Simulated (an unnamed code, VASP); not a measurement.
**Cross-check of Cs2H6Pt between VASP and the unnamed code**

Aim: how closely do two programs agree when they are given the same cell, functional and k mesh? The cell is taken from a series of runs on this material, whose earlier steps may have relaxed, scaled, displaced or heated it; both programs get it as it stands.

Calculated with the unnamed code; plane waves, with VASP 6.6.1 beside it; LDA.

## (1) Starting point

The structure is cubic, space group Fm-3m (No. 225). The conventional cell has a = 8.972 Å, b = 8.972 Å, c = 8.972 Å, α = 90.00°, β = 90.00°, γ = 90.00°. Cs has 12 H at 3.23 Å nearest. H has 1 Pt at 1.64 Å and 4 H at 2.32 Å and 4 Cs at 3.23 Å nearest. Nearest to Pt lie 6 H at 1.64 Å. Farther neighbours are not listed.

As a file:

```xyz
9
Lattice="0.0000 4.4862 4.4862 4.4862 0.0000 4.4862 4.4862 4.4862 0.0000" Properties=species:S:1:pos:R:3 pbc="T T T"
Cs    6.7293    6.7293    6.7293
Cs    2.2431    2.2431    2.2431
H     4.4862    4.4862    7.3292
H     4.4862    1.6432    4.4862
H     1.6432    4.4862    4.4862
H     4.4862    4.4862    1.6432
H     4.4862    7.3292    4.4862
H     7.3292    4.4862    4.4862
Pt    0.0000    0.0000    0.0000
```

## (2) VASP: dielectric response, LDA

The response to a field tests empty states and converges slowly with the mesh.

Lines of VASP's logs that name or quote its potential files are left out.

Input file INCAR:

```
SYSTEM = Cs2H6Pt
PREC = Accurate
ENCUT = 400
EDIFF = 1E-08
NELM = 120
ISMEAR = 0
SIGMA = 0.01
LREAL = .FALSE.
ALGO = Normal
GGA = PW92
NBANDS = 26
LASPH = .TRUE.
LORBIT = 11
LWAVE = .FALSE.
LCHARG = .FALSE.
ISIF = 2
LEPSILON = .TRUE.
GGA_COMPAT = .FALSE.
KPAR = 2
```

Input file POSCAR:

```
Cs2H6Pt
1.0
    0.0000000000      4.4861747000      4.4861747000
    4.4861747000      0.0000000000      4.4861747000
    4.4861747000      4.4861747000      0.0000000000
Cs H Pt
2 6 1
Direct
    0.7500000000      0.7500000000      0.7500000000
    0.2500000000      0.2500000000      0.2500000000
    0.8168617700      0.8168617700      0.1831382300
    0.1831382300      0.8168617700      0.1831382300
    0.8168617700      0.1831382300      0.1831382300
    0.1831382300      0.1831382300      0.8168617700
    0.8168617700      0.1831382300      0.8168617700
    0.1831382300      0.8168617700      0.8168617700
    0.0000000000      0.0000000000      0.0000000000
```

Input file KPOINTS:

```
Automatic mesh
0
Gamma
4 4 4
0 0 0
```

PAW data sets: Cs_sv, H and Pt (LDA family, release 64).

Run with:

```
> mpirun -np 2 vasp_std
```

Numbers of over 12 decimals in the logs are rounded to 6 here.

Log:

```text
[banner, memory and clock lines left out]
running    2 mpi-ranks, on    1 nodes
 distrk:  each k-point on    1 cores,    2 groups
 distr:  one band on    1 cores,    1 groups

 POSCAR found type information on POSCAR CsH Pt
 POSCAR found :  3 types and       9 ions
|                                                                             |
|               ----> ADVICE to this user running VASP <----                  |
|                                                                             |
|     You enforced a specific xc type in the INCAR file but a different       |
|     [... a line on the potential file left out ...]
|     I HOPE YOU KNOW WHAT YOU ARE DOING!                                     |
|                                                                             |

 LDA part: xc-table for (Slater(with rela. corr.)+PW92), standard interpolation
 POSCAR, INCAR and KPOINTS ok, starting setup
 FFT: planning ... GRIDC
 FFT: planning ... GRID_SOFT
 FFT: planning ... GRID
 WAVECAR not read
 entering main loop
       N       E                     dE             d eps       ncg     rms          rms(c)
DAV:   1     0.155561590081E+03    0.15556E+03   -0.11836E+04   416   0.866E+02
DAV:   2    -0.254321904109E+02   -0.18099E+03   -0.17351E+03   538   0.182E+02
DAV:   3    -0.373267195839E+02   -0.11895E+02   -0.11865E+02   536   0.508E+01
DAV:   4    -0.374646949801E+02   -0.13798E+00   -0.13793E+00   544   0.619E+00
DAV:   5    -0.374664659021E+02   -0.17709E-02   -0.17705E-02   526   0.706E-01    0.147E+01
DAV:   6    -0.350518972458E+02    0.24146E+01   -0.42470E+00   438   0.103E+01    0.347E+00
DAV:   7    -0.343700419177E+02    0.68186E+00   -0.88155E-01   460   0.437E+00    0.187E+00
DAV:   8    -0.342170848306E+02    0.15296E+00   -0.52648E-01   500   0.299E+00    0.697E-01
DAV:   9    -0.342214207948E+02   -0.43360E-02   -0.36124E-02   456   0.765E-01    0.184E-01
DAV:  10    -0.342223265130E+02   -0.90572E-03   -0.51835E-03   464   0.288E-01    0.774E-02
DAV:  11    -0.342226365939E+02   -0.31008E-03   -0.51442E-04   456   0.101E-01    0.222E-02
DAV:  12    -0.342227237894E+02   -0.87196E-04   -0.92106E-05   456   0.399E-02    0.101E-02
DAV:  13    -0.342227283023E+02   -0.45129E-05   -0.22529E-05   502   0.193E-02    0.228E-03
DAV:  14    -0.342227283822E+02   -0.79894E-07   -0.99535E-07   518   0.453E-03    0.123E-03
DAV:  15    -0.342227284133E+02   -0.31101E-07   -0.19036E-07   512   0.197E-03    0.526E-04
DAV:  16    -0.342227284096E+02    0.36823E-08   -0.17872E-08   430   0.649E-04
   1 F= -.34222728E+02 E0= -.34222728E+02  d E =-.119148E-27
 Linear response reoptimize wavefunctions to high precision
DAV:   1    -0.342227284102E+02   -0.60254E-09   -0.35361E-09   340   0.258E-04
DAV:   2    -0.342227284100E+02    0.14643E-09   -0.35682E-10   276   0.869E-05
DAV:   3    -0.342227284102E+02   -0.16280E-09   -0.69414E-11   280   0.323E-05
 Linear response G [H, r] |phi>, progress :
  Direction:   1
       N       E                     dE             d eps       ncg     rms
RMM:   1    -0.158878335636E+03   -0.15888E+03    0.25841E+02   848   0.778E+01
RMM:   2    -0.151771931718E+03    0.71064E+01   -0.11832E+01   738   0.157E+01
RMM:   3    -0.151922563006E+03   -0.15063E+00   -0.27005E-01   737   0.206E+00
RMM:   4    -0.151926358607E+03   -0.37956E-02   -0.12166E-02   793   0.431E-01
RMM:   5    -0.151926617687E+03   -0.25908E-03   -0.79435E-04   811   0.874E-02
RMM:   6    -0.151926623863E+03   -0.61761E-05   -0.23553E-04   822   0.209E-02
RMM:   7    -0.151926627673E+03   -0.38098E-05   -0.32888E-04   838   0.864E-03
RMM:   8    -0.151926623344E+03    0.43286E-05   -0.20627E-04   832   0.580E-03
RMM:   9    -0.151926626277E+03   -0.29326E-05   -0.20168E-04   764   0.529E-03
RMM:  10    -0.151926622747E+03    0.35298E-05   -0.19491E-04   728   0.518E-03
RMM:  11    -0.151926625904E+03   -0.31572E-05   -0.11298E-04   691   0.513E-03
RMM:  12    -0.151926622135E+03    0.37689E-05   -0.15650E-04   702   0.512E-03
 Linear response G [H, r] |phi>, progress :
  Direction:   2
       N       E                     dE             d eps       ncg     rms
RMM:   1    -0.158241844548E+03   -0.15824E+03    0.26182E+02   851   0.777E+01
RMM:   2    -0.151246624708E+03    0.69952E+01   -0.11595E+01   725   0.155E+01
RMM:   3    -0.151394940260E+03   -0.14832E+00   -0.25743E-01   733   0.203E+00
RMM:   4    -0.151398601155E+03   -0.36609E-02   -0.12075E-02   786   0.428E-01
RMM:   5    -0.151398856355E+03   -0.25520E-03   -0.79650E-04   808   0.874E-02
RMM:   6    -0.151398862091E+03   -0.57355E-05   -0.23661E-04   815   0.210E-02
RMM:   7    -0.151398864258E+03   -0.21674E-05   -0.30156E-04   834   0.878E-03
RMM:   8    -0.151398861773E+03    0.24857E-05   -0.20684E-04   834   0.600E-03
RMM:   9    -0.151398864790E+03   -0.30170E-05   -0.23287E-04   761   0.550E-03
[...]
RMM:  12    -0.151398860356E+03    0.39888E-05   -0.18185E-04   692   0.533E-03
 Linear response G [H, r] |phi>, progress :
  Direction:   3
       N       E                     dE             d eps       ncg     rms
RMM:   1    -0.159232060799E+03   -0.15923E+03    0.26336E+02   836   0.760E+01
RMM:   2    -0.154192596360E+03    0.50395E+01   -0.11231E+01   720   0.140E+01
RMM:   3    -0.154334980591E+03   -0.14238E+00   -0.23813E-01   709   0.187E+00
[...]
change of polarisation eV/A/(eV/A) component  2 :    -0.100     2.382     0.081
 dielectric tensor                  component  2 :    -0.101     3.387     0.081
 Linear response to external field (no local field effect), progress :
  Direction:   3
       N       E                     dE             d eps       ncg     rms          rms(c)
RMM:   1    -0.132261416738E+01   -0.13226E+01   -0.32366E+00   842   0.386E+00
RMM:   2    -0.130778847455E+01    0.14826E-01   -0.56425E-02   729   0.716E-01
RMM:   3    -0.130764117507E+01    0.14730E-03   -0.12116E-03   728   0.829E-02
RMM:   4    -0.130764473135E+01   -0.35563E-05   -0.43502E-05   739   0.138E-02
RMM:   5    -0.130764448259E+01    0.24877E-06   -0.28426E-06   760   0.296E-03
RMM:   6    -0.130764449389E+01   -0.11307E-07   -0.71491E-07   700   0.887E-04
RMM:   7    -0.130764449319E+01    0.70597E-09   -0.61772E-07   606   0.467E-04
RMM:   8    -0.130764449322E+01   -0.33727E-10   -0.60973E-07   522   0.372E-04
RMM:   9    -0.130764449344E+01   -0.21569E-09   -0.61126E-07   502   0.355E-04
RMM:  10    -0.130764449337E+01    0.71552E-10   -0.60216E-07   481   0.351E-04
RMM:  11    -0.130764449335E+01    0.12958E-10   -0.55374E-07   472   0.352E-04
 change of polarisation eV/A/(eV/A) component  3 :    -0.081     0.081     2.615
 dielectric tensor                  component  3 :    -0.081     0.081     3.621
 Linear response to external field, progress :
  Direction:   1
       N       E                     dE             d eps       ncg     rms          rms(c)
RMM:   1    -0.125615278768E+01   -0.12562E+01   -0.30304E+00  1386   0.385E+00
RMM:   2    -0.123927522033E+01    0.16878E-01   -0.45644E-02  1168   0.691E-01    0.198E+00
RMM:   3    -0.981603175784E+00    0.25767E+00   -0.29184E-01  1120   0.203E+00    0.842E-01
RMM:   4    -0.972908727640E+00    0.86944E-02   -0.17776E-01  1174   0.146E+00    0.353E-01
RMM:   5    -0.100122329528E+01   -0.28315E-01   -0.15406E-02  1193   0.484E-01    0.866E-02
RMM:   6    -0.100322913083E+01   -0.20058E-02   -0.25043E-03  1206   0.176E-01    0.538E-02
RMM:   7    -0.100520938398E+01   -0.19803E-02   -0.20896E-04  1197   0.584E-02    0.141E-02
RMM:   8    -0.100551753256E+01   -0.30815E-03   -0.52167E-05  1203   0.280E-02    0.650E-03
RMM:   9    -0.100552237630E+01   -0.48437E-05   -0.65698E-07  1230   0.800E-03    0.278E-03
RMM:  10    -0.100551747987E+01    0.48964E-05    0.35502E-06  1262   0.363E-03    0.458E-04
RMM:  11    -0.100549524111E+01    0.22239E-04    0.45252E-06  1264   0.869E-04    0.236E-04
RMM:  12    -0.100549489878E+01    0.34233E-06    0.45189E-06  1239   0.365E-04    0.122E-04
RMM:  13    -0.100549470619E+01    0.19259E-06    0.48057E-06  1124   0.288E-04    0.382E-05
RMM:  14    -0.100549403952E+01    0.66668E-06    0.49767E-06  1079   0.241E-04    0.179E-05
RMM:  15    -0.100549400828E+01    0.31237E-07    0.47850E-06   801   0.199E-04    0.805E-06
 change of polarisation eV/A/(eV/A) component  1 :     1.836    -0.079    -0.033
 dielectric tensor                  component  1 :     2.840    -0.079    -0.033
 Linear response to external field, progress :
  Direction:   2
       N       E                     dE             d eps       ncg     rms          rms(c)
RMM:   1    -0.125624033034E+01   -0.12562E+01   -0.30312E+00  1387   0.386E+00
RMM:   2    -0.123928233022E+01    0.16958E-01   -0.45477E-02  1170   0.694E-01    0.198E+00
RMM:   3    -0.981567727337E+00    0.25771E+00   -0.29179E-01  1123   0.203E+00    0.842E-01
RMM:   4    -0.972845876725E+00    0.87219E-02   -0.17757E-01  1176   0.146E+00    0.353E-01
RMM:   5    -0.100118955235E+01   -0.28344E-01   -0.15462E-02  1197   0.485E-01    0.867E-02
RMM:   6    -0.100323220710E+01   -0.20427E-02   -0.25305E-03  1207   0.176E-01    0.537E-02
RMM:   7    -0.100521119789E+01   -0.19790E-02   -0.21230E-04  1205   0.587E-02    0.142E-02
RMM:   8    -0.100551413890E+01   -0.30294E-03   -0.52540E-05  1209   0.281E-02    0.652E-03
RMM:   9    -0.100552191944E+01   -0.77805E-05   -0.84010E-07  1234   0.805E-03    0.279E-03
RMM:  10    -0.100551754268E+01    0.43768E-05    0.33794E-06  1269   0.367E-03    0.466E-04
RMM:  11    -0.100549533006E+01    0.22213E-04    0.45163E-06  1267   0.882E-04    0.237E-04
RMM:  12    -0.100549490297E+01    0.42709E-06    0.45002E-06  1255   0.367E-04    0.123E-04
RMM:  13    -0.100549462600E+01    0.27697E-06    0.47283E-06  1136   0.298E-04    0.323E-05
RMM:  14    -0.100549400406E+01    0.62194E-06    0.50226E-06  1067   0.232E-04    0.172E-05
RMM:  15    -0.100549395437E+01    0.49695E-07    0.47166E-06   798   0.198E-04    0.818E-06
 change of polarisation eV/A/(eV/A) component  2 :    -0.041     1.836     0.033
 dielectric tensor                  component  2 :    -0.041     2.840     0.033
 Linear response to external field, progress :
  Direction:   3
       N       E                     dE             d eps       ncg     rms          rms(c)
RMM:   1    -0.125606337796E+01   -0.12561E+01   -0.30295E+00  1385   0.384E+00
RMM:   2    -0.123927435250E+01    0.16789E-01   -0.44877E-02  1163   0.687E-01    0.198E+00
RMM:   3    -0.981481054693E+00    0.25779E+00   -0.29114E-01  1116   0.202E+00    0.842E-01
RMM:   4    -0.972869015721E+00    0.86120E-02   -0.17751E-01  1173   0.146E+00    0.353E-01
RMM:   5    -0.100116674554E+01   -0.28298E-01   -0.15391E-02  1190   0.482E-01    0.863E-02
RMM:   6    -0.100322665081E+01   -0.20599E-02   -0.24661E-03  1208   0.175E-01    0.534E-02
RMM:   7    -0.100520713853E+01   -0.19805E-02   -0.20826E-04  1205   0.581E-02    0.141E-02
RMM:   8    -0.100551769514E+01   -0.31056E-03   -0.51728E-05  1208   0.277E-02    0.653E-03
RMM:   9    -0.100552194965E+01   -0.42545E-05   -0.10451E-06  1228   0.801E-03    0.275E-03
RMM:  10    -0.100551693029E+01    0.50194E-05    0.32474E-06  1269   0.363E-03    0.479E-04
RMM:  11    -0.100549483686E+01    0.22093E-04    0.41820E-06  1261   0.910E-04    0.234E-04
RMM:  12    -0.100549465475E+01    0.18211E-06    0.41465E-06  1258   0.389E-04    0.119E-04
RMM:  13    -0.100549419557E+01    0.45917E-06    0.44505E-06  1152   0.334E-04    0.204E-05
RMM:  14    -0.100549366620E+01    0.52938E-06    0.59144E-06   986   0.236E-04    0.138E-05
RMM:  15    -0.100549364260E+01    0.23591E-07    0.49406E-06   749   0.215E-04    0.716E-06
 change of polarisation eV/A/(eV/A) component  3 :     0.004    -0.013     1.836
 dielectric tensor                  component  3 :     0.004    -0.013     2.840
 Born effective charges drift removed
```

OUTCAR, selected parts (step 2):

```text
ion  position               nearest neighbor table
   1  0.750  0.750  0.750-
   2  0.250  0.250  0.250-
   3  0.817  0.817  0.183-   9 1.64
   4  0.183  0.817  0.183-   9 1.64
   5  0.817  0.183  0.183-   9 1.64
   6  0.183  0.183  0.817-   9 1.64
   7  0.817  0.183  0.817-   9 1.64
   8  0.183  0.817  0.817-   9 1.64
   9  0.000  0.000  0.000-   3 1.64   4 1.64   5 1.64   6 1.64   7 1.64   8 1.64

  LATTYP: Found a face centered cubic cell.
 ALAT       =     8.9723494000

 Subroutine GETGRP returns: Found 48 space group operations
 (whereof 48 operations were pure point group operations)

The static configuration has the point symmetry O_h .

 Found      8 irreducible k-points:

   k-points           NKPTS =      8   k-points in BZ     NKDIM =      8   number of bands    NBANDS=     26

   dimension x,y,z NGX =    42 NGY =   42 NGZ =   42
   dimension x,y,z NGXF=    84 NGYF=   84 NGZF=   84

   ENCUT  =  400.0 eV  29.40 Ry    5.42 a.u.  10.35 10.35 10.35*2*pi/ulx,y,z

   NELECT =      34.0000    total number of electrons

 k-points in reciprocal lattice and weights: Automatic mesh
   0.00000000  0.00000000  0.00000000       0.016
   0.25000000  0.00000000  0.00000000       0.125
   0.50000000  0.00000000  0.00000000       0.062
   0.25000000  0.25000000  0.00000000       0.094
   0.50000000  0.25000000  0.00000000       0.375
  -0.25000000  0.25000000  0.00000000       0.188
   0.50000000  0.50000000  0.00000000       0.047
  -0.25000000  0.50000000  0.25000000       0.094

 average (electrostatic) potential at core
       1 -49.4386       2 -49.4386       3 -34.7566       4 -34.7566       5 -34.7566
       6 -34.7566       7 -34.7566       8 -34.7566       9 -73.6896

  Total       -1.5683930     -1.5683930     -1.5683930      0.0000000     -0.0000000     -0.0000000
  in kB      -13.9157601    -13.9157601    -13.9157601      0.0000000     -0.0000000     -0.0000000
  external PRESSURE =     -13.9157601 kB  Pullay stress =       0.0000000 kB

  energy-cutoff  :      400.00
  volume of cell :      180.58
      direct lattice vectors                 reciprocal lattice vectors
     0.000000000  4.486174700  4.486174700    -0.111453529  0.111453529  0.111453529
     4.486174700  0.000000000  4.486174700     0.111453529 -0.111453529  0.111453529
     4.486174700  4.486174700  0.000000000     0.111453529  0.111453529 -0.111453529

 POSITION                                       TOTAL-FORCE (eV/Angst)
 -----------------------------------------------------------------------------------
      6.72926      6.72926      6.72926        -0.000000     -0.000000      0.000000
      2.24309      2.24309      2.24309        -0.000000     -0.000000      0.000000
      4.48617      4.48617      7.32917        -0.000000     -0.000000     -0.053842
      4.48617      1.64318      4.48617        -0.000000      0.053842      0.000000
      1.64318      4.48617      4.48617         0.053842     -0.000000      0.000000
      4.48617      4.48617      1.64318        -0.000000     -0.000000      0.053842
      4.48617      7.32917      4.48617        -0.000000     -0.053842      0.000000
      7.32917      4.48617      4.48617        -0.053842     -0.000000      0.000000
      0.00000      0.00000      0.00000        -0.000000     -0.000000      0.000000
 -----------------------------------------------------------------------------------
    total drift:                               -0.000000     -0.000000      0.000000

 MACROSCOPIC STATIC DIELECTRIC TENSOR (including local field effects in DFT)
 ------------------------------------------------------
           2.839949     0.000000     0.000000
           0.000000     2.839949    -0.000000
           0.000000    -0.000000     2.839949
 ------------------------------------------------------

 PIEZOELECTRIC TENSOR (including local field effects)  for field in x, y, z        (C/m^2)
          XX          YY          ZZ          XY          YZ          ZX
  --------------------------------------------------------------------------------
  x     0.00000     0.00000     0.00000     0.00000     0.00000     0.00000
  y     0.00000     0.00000     0.00000     0.00000     0.00000     0.00000
  z     0.00000     0.00000     0.00000     0.00000     0.00000     0.00000

 BORN EFFECTIVE CHARGES (including local field effects) (in |e|, cummulative output)
 ---------------------------------------------------------------------------------
 ion    1
    1     1.17822     0.00000    -0.00000
    2     0.00000     1.17822     0.00000
    3     0.00000    -0.00000     1.17822
 ion    2
    1     1.17822    -0.00000     0.00000
    2     0.00000     1.17822     0.00000
    3    -0.00000     0.00000     1.17822
 ion    3
    1     0.07328    -0.00000     0.00000
    2    -0.00000     0.07328     0.00000
    3     0.00000    -0.00000    -0.96644
 ion    4
    1     0.07328     0.00000    -0.00000
    2    -0.00000    -0.96644    -0.00000
    3     0.00000     0.00000     0.07328
 ion    5
    1    -0.96644    -0.00000    -0.00000
    2     0.00000     0.07328    -0.00000
    3     0.00000    -0.00000     0.07328
 ion    6
    1     0.07328    -0.00000     0.00000
    2    -0.00000     0.07328     0.00000
    3     0.00000    -0.00000    -0.96644
 ion    7
    1     0.07328     0.00000    -0.00000
    2    -0.00000    -0.96644    -0.00000
    3     0.00000     0.00000     0.07328
 ion    8
    1    -0.96644    -0.00000    -0.00000
    2     0.00000     0.07328    -0.00000
    3     0.00000    -0.00000     0.07328
 ion    9
    1    -0.71668    -0.00000    -0.00000
    2    -0.00000    -0.71668    -0.00000
    3     0.00000    -0.00000    -0.71668
```

(Part 1 of 2 ends here.)

[Lines on the potential files, build, host, timing and source positions are cut from VASP's logs without a mark.]

[Logs are printed without paths, hosts, clocks, repeated set-up lines and the standing remarks that a program may print on its own settings, such as how far it seeks lower states.]

[Hosts, paths, dates, database ids (printed as entryN), source tags and the programs' standing remarks are cut or masked in the printed files.]

[VASP runs that did not converge can be left out without a line of their own.]
